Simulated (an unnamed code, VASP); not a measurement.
# CoSi in two plane-wave programs

Aim: how closely do two programs agree when they are given the same cell, functional and k mesh? The cell is taken from a series of runs on this material, whose earlier steps may have relaxed, scaled, displaced or heated it; both programs get it as it stands.

Program: the unnamed code. Level of theory: plane waves, with VASP 6.6.1 beside it; LDA. Results are calculated unless marked as measured.

**1. The starting structure**

It takes space group P2_13 (No. 198, cubic). The conventional cell has a = 4.262 Å, b = 4.262 Å, c = 4.262 Å, α = 90.00°, β = 90.00°, γ = 90.00°. Nearest to Si lie 7 Co at 2.24 to 2.32 Å. Nearest to Co lie 7 Si at 2.24 to 2.32 Å. Farther neighbours are not listed.

**2. The unnamed code: zone-centre phonons, LDA**

The unnamed code runs on its PAW soft_1 files.

Second derivatives magnify differences that forces hide, and they need a tight electronic threshold.

input.yaml

```yaml
crystal:
  lattice:
    - [4.2615312989, 0.0, 0.0]
    - [0.0, 4.2615312989, 0.0]
    - [0.0, 0.0, 4.2615312989]
  atoms:
    - { symbol: Si, position: [0.8437985724, 0.8437985724, 0.8437985724] }
    - { symbol: Si, position: [0.6562014276, 0.1562014276, 0.3437985724] }
    - { symbol: Si, position: [0.3437985724, 0.6562014276, 0.1562014276] }
    - { symbol: Si, position: [0.1562014276, 0.3437985724, 0.6562014276] }
    - { symbol: Co, position: [0.1473616315, 0.1473616315, 0.1473616315] }
    - { symbol: Co, position: [0.3526383685, 0.8526383685, 0.6473616315] }
    - { symbol: Co, position: [0.6473616315, 0.3526383685, 0.8526383685] }
    - { symbol: Co, position: [0.8526383685, 0.6473616315, 0.3526383685] }
kpoints:
  mp_grid: { grid: [8, 8, 8] }
hamiltonian:
  xc: lda
  pseudopotentials: { kind: paw, paw: { folder: soft_1 }, xc_functional: pbe }
scf:
  occupations: { method: methfessel_paxton, width: 0.2 }
output:
  eigenvalues: true
phonons:
  method: dfpt
```

Started as:

```console
dft run input.yaml --threads 4 --pin off --max-ram 16384MiB --backend cpu --events-out ev --progress --plain --runs-dir out
```

Numbers of over 12 decimals in the logs are rounded to 6 here.

Log:

```text
Engine: dft, aarch64-unknown-linux-gnu
Pseudopotentials: kind: paw
Pseudopotential: Si, paw, valence charge 4, recommended cutoff 420 eV (normal), soft_1/Si.paw
Pseudopotential: Co, paw, valence charge 17, recommended cutoff 420 eV (normal), soft_1/Co.paw
Functional definition: SPW92
  exchange = slater_x
  correlation = pw_c
Crystal: 8 atoms, lattice volume = 77.392 Å³
Basis set: ecut = 420 eV, 1503 PW (Γ), exchange–correlation on 60×60×60 points (8 copies of the dense FFT grid, shifted against one another)
Bands: 51, of which v1, the nominal top of the filled ones, is band 42 counted from 1 (41 counted from 0)
Symmetry: 12 space group operations
k-points: 260 of 512 (irreducible under 1 space group operation, time reversal used)
Non-local potential: Si, projectors of the file, l = 0: 2, l = 1: 2, l = 2: 1
Non-local potential: Co, projectors of the file, l = 0: 3, l = 1: 2, l = 2: 3, l = 3: 1
PAW form: soft (Blöchl's): semilocal exchange-correlation on the pseudo side does not see the compensation charge
PAW frozen core: Si, regenerated for the run's functional, and the local potential with it (the file was generated under x = pbe(κ = 0.804, μ = 0.219515), c = pbe(β = 0.066725))
PAW frozen core: Co, regenerated for the run's functional, and the local potential with it (the file was generated under x = pbe(κ = 0.804, μ = 0.219515), c = pbe(β = 0.066725))
PAW one-centre angular grid: Si, 110 points (default); XC on 64 Gauss nodes
PAW one-centre angular grid: Co, 590 points (default); XC on 64 Gauss nodes
Initial density: superposition of atomic densities (chi_scale 0.1, normalization cell, long waves kept (reshape's long-wave potential 0.00 eV rms))
Initial wavefunctions: pseudopotential atomic-orbital guess
Functional: x = slater, c = lda
SCF iter   1: F=—  HF=-22692.703429 eV  |F-HF|=—  |Δ(HF+E_count)|=         —  Δρ=8.85e-2  dr2=6.56e0  ethr=3.10e-3  ⟨swp⟩=6.9  Hψ=52475  notcnv=0  defer=7
preconditioner: auto → Kerker (q_TF=auto, 2.766 Å⁻¹)  [metal: Δε(μ)=0.014 eV  Ē_g=7.751 eV  σ=0.200 eV  W_gap=0.06  n_scr=26 (ndim 8)  ℏωp=30.4 eV  f_vac=0.000  D(μ)=1.39/eV (n_scr^D=6)]
SCF iter   2: F=—  HF=-22692.208617 eV  |F-HF|=—  |Δ(HF+E_count)|=   4.95e-1  S|Δr|=    0.00e0  Δρ=4.90e-2  dr2=2.43e0  ethr=3.10e-3  ⟨swp⟩=2.0  Hψ=16915  notcnv=0  defer=681
SCF iter   3: F=—  HF=-22691.580717 eV  |F-HF|=—  |Δ(HF+E_count)|=   6.28e-1  S|Δr|=    0.00e0  Δρ=1.22e-2  dr2=1.42e-1  ethr=2.90e-3  ⟨swp⟩=2.0  Hψ=20999  notcnv=0  defer=681
SCF iter   4: F=—  HF=-22691.565277 eV  |F-HF|=—  |Δ(HF+E_count)|=   1.54e-2  S|Δr|=    0.00e0  Δρ=6.17e-3  dr2=1.41e-2  ethr=1.69e-4  ⟨swp⟩=2.8  Hψ=21162  notcnv=0  defer=618
SCF iter   5: F=—  HF=-22691.568918 eV  |F-HF|=—  |Δ(HF+E_count)|=   3.64e-3  S|Δr|=    0.00e0  Δρ=1.48e-3  dr2=2.33e-3  ethr=1.68e-5  ⟨swp⟩=2.1  Hψ=19084  notcnv=0  defer=618
SCF iter   6: F=—  HF=-22691.568128 eV  |F-HF|=—  |Δ(HF+E_count)|=   7.91e-4  S|Δr|=    0.00e0  Δρ=3.76e-4  dr2=1.53e-4  ethr=2.77e-6  ⟨swp⟩=2.2  Hψ=16520  notcnv=0  defer=618
SCF iter   7: F=—  HF=-22691.568075 eV  |F-HF|=—  |Δ(HF+E_count)|=   5.28e-5  S|Δr|=    0.00e0  Δρ=4.79e-5  dr2=1.76e-6  ethr=1.82e-7  ⟨swp⟩=2.2  Hψ=18647  notcnv=0  defer=618
SCF iter   8: F=—  HF=-22691.568076 eV  |F-HF|=—  |Δ(HF+E_count)|=   1.79e-6  S|Δr|=    0.00e0  Δρ=9.81e-6  dr2=5.30e-8  ethr=2.09e-9  ⟨swp⟩=2.0  Hψ=19360  notcnv=0  defer=618
SCF iter   9: F=—  HF=-22691.568076 eV  |F-HF|=—  |Δ(HF+E_count)|=   2.06e-8  S|Δr|=    0.00e0  Δρ=1.98e-6  dr2=2.84e-9  ethr=6.31e-11  ⟨swp⟩=2.0  Hψ=21833  notcnv=0  defer=618
SCF iter  10: F=—  HF=-22691.568076 eV  |F-HF|=—  |Δ(HF+E_count)|=  5.42e-10  S|Δr|=    0.00e0  Δρ=5.10e-7  dr2=1.64e-10  ethr=3.38e-12  ⟨swp⟩=2.5  Hψ=22186  notcnv=0  defer=618
SCF iter  11: F=-22691.568076 eV  HF=-22691.568076 eV  |F-HF|=0.00e0  |Δ(HF+E_count)|=  3.27e-11  S|Δr|=    0.00e0  Δρ=6.85e-8  dr2=2.07e-12  ethr=1.00e-12  ⟨swp⟩=11.8  Hψ=79779  notcnv=0
SCF 1 converged in 11 iterations: F = -22691.568076 eV  dr2 = 2.07e-12
  greatest PAW one-centre occupation: 1.002 electrons in one spin orbital (limit 2), on the Co atom at site 6 (counted from 0), in its partial waves of l = 1
DFPT response loops at Γ: preconditioner auto → Kerker (q_TF=auto, 2.766 Å⁻¹) (partly filled bands, converged f_vac=0.000); β = 1.00, the filter's whole step (`scf.mixing.beta` (0.50) is not read by the response loops under this deck's `scf.mixing.preconditioner`; to damp them name `kerker` or `kerker_dos`, under which they read `scf.mixing.beta`, and type it under 1.00, their step now; both keys bind the ground state too); Broyden in place of MSR1
SCF converged after 11 iterations
Stability not checked: this state was not tested for a lower state beside it, because cold or Methfessel-Paxton smearing, or corrected tetrahedra, fill the levels in a way that the test cannot read (fill_not_monotonic; see scf.lower_state_search)
Free energy (F): -22691.568076 eV
Harris-Foulkes:  -22691.568076 eV  (|F-HF|=0.00e0)
Internal energy: -22691.582881 eV  (E = F + TS)
E sigma→0 (E₀):  -22691.571778 eV
Entropy (-TS):   0.014804 eV (1.851 meV/atom)
Fermi energy:    18.752673 eV
Step filling:    the computed levels leave a gap of 0.0251 eV = 0.1 smearing widths at the electron count; against every level under it full and every level over it empty, smearing changes F+E_penalty+E_count by +4.118 meV and its σ→0 estimate by +0.417 meV
--- Per-component energies (eV) ---
  E_band       = -783.225730
  E_kinetic    = 1394.142449
  E_local      = -12904.898318  (includes V_loc(G=0)·N_el)
  E_nonlocal   = 1869.092007
  E_hartree    = 5915.163496
  E_xc         = -615.480807
  E_vxc        = -698.476879  (∫ρ·V_xc dr)
  E_paw        = -7996.470686  (= ΣΔE_a)
  E_vpaw       = -2273.411775  (= ΣTr[D̂ρ^β])
  E_aug_tail   = -0.000052  (compensation charges beyond the density's cutoff)
  E_ewald      = -10355.141298
  E_core_change = 2.010328  (= ΣΔE_core)
  E_smearing   = 0.014804  (= −TS)
  E_closure    = -0.000000  (closes the sum)
  Σ components = -22691.568076   (vs F -22691.568076, Δ=0.00e0)
--- Band table (eV; the first three rows and the last of 260) ---
  k-point 0: bands = [... 38 lower, 17.8428, 17.8428, 18.7720, 18.7720, 18.7720, 21.8303, 21.8303, 21.8303, ... 5 higher]
  k-point 1: bands = [... 38 lower, 17.8510, 17.8883, 18.5498, 18.7143, 19.1212, 21.2989, 21.3575, 21.6098, ... 5 higher]
  k-point 2: bands = [... 38 lower, 17.8797, 17.9908, 18.4042, 18.5514, 19.6136, 20.7708, 20.9103, 21.1048, ... 5 higher]
  k-point 259: bands = [... 38 lower, 17.3049, 17.3049, 18.5080, 18.5080, 18.5080, 18.5080, 24.9388, 24.9388, ... 5 higher]
--- Phonons (Γ-DFPT): 2 representative perturbations + reference, on 260 of 512 k-points (Σ response iterations 7) ---
  k mesh reduced under 1 symmetry operation, with k and −k counted as one. Each operation leaves every solved perturbation unchanged. A smaller set is not used because it would not reduce the number of displacements times k-points to solve
  ASR residual: 9.416e-6 → 0.000e0 eV/Å²; symmetrization residual: 6.101e-7 eV/Å²
  ASR residual per site (eV/Å²): 9.42e-6 9.42e-6 9.42e-6 9.42e-6 9.13e-6 9.13e-6 9.13e-6 9.13e-6
  Γ frequencies (cm⁻¹): 0.00 0.00 0.00 239.18 239.18 241.55 258.94 258.94 258.94 286.86 286.86 286.86 371.04 371.04 371.04 373.96 373.96 414.97 421.12 421.12 421.12 492.48 492.48 492.48
  non-analytic LO–TO correction: not included (Born effective charges unavailable; polar crystals: no LO–TO splitting at Γ)
```

The job ended after 2.1 min (4 threads of Arm Neoverse V1, shared host; peak memory 3.3 GiB).

(Continued in part 2 of 2.)

[Lines on the potential files, build, host, timing and source positions are cut from VASP's logs without a mark.]

[Logs are printed without paths, hosts, clocks, repeated set-up lines and the standing remarks that a program may print on its own settings, such as how far it seeks lower states.]

[Hosts, paths, dates, database ids (printed as entryN), source tags and the programs' standing remarks are cut or masked in the printed files.]

[VASP runs that did not converge can be left out without a line of their own.]
